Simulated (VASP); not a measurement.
Here is a VASP 6.6.1 calculation.

INCAR

```
SYSTEM = CeC
PREC = Accurate ; ENCUT = 520
EDIFF = 1E-7 ; ISMEAR = -1
SIGMA = 0.05 ; LREAL = .FALSE.
LASPH = .TRUE. ; NELM = 100
ALGO = Normal ; ISIF = 2
LWAVE = .FALSE. ; LCHARG = .FALSE.
ISPIN = 2 ; MAGMOM = 1 0
LORBIT = 11 ; LMAXMIX = 6
GGA = PE ; NBANDS = 19
```

The input KPOINTS:

```
Automatic mesh
0
G
  9 9 9
  0 0 0
```

The input POSCAR:

```
CeC
1.0
    0.0000000000      2.5960690000      2.5960690000
    2.5960690000      0.0000000000      2.5960690000
    2.5960690000      2.5960690000      0.0000000000
Ce C
1 1
Direct
    0.0085300000     -0.0027280000      0.0019120000
    0.4999230000      0.5021150000      0.5027840000
```

Potentials or basis: VASP PAW PBE potentials, release 64 (Ce, C).

Command:

```sh
$ cat potpaw_PBE.64/Ce/POTCAR potpaw_PBE.64/C/POTCAR > POTCAR
$ mpirun -np 1 vasp_std > vasp.out
```

Task: Predict the pressure.

Result: -0.1 GPa.

Task: Estimate the largest force.

Result: 0.003 eV/Å.

Task: What does it give for the net moment?

Result: 0.00 μB per cell.

Task: What does it give for the band gap on the k mesh?

Result: None (metal or under the smearing width).

Forces in eV/Å, atoms in the order of the input:
```
Ce  -0.002  0.002  0.001
C    0.002 -0.002 -0.001
```

Caveat: the magnetic or orbital state may not be the lowest; spin-orbit coupling is left out, which moves the levels of the heavy elements; without U or exact exchange the f levels are misplaced, which can close gaps and shift moments and volumes. The state reached can hang on the start; a lower one may exist.

Timing: the PBE single point behind this (2 atoms in its input) needed 8.7 min of wall time on one MPI rank of AMD EPYC 9R45 (Zen 5). The host was shared with other jobs.
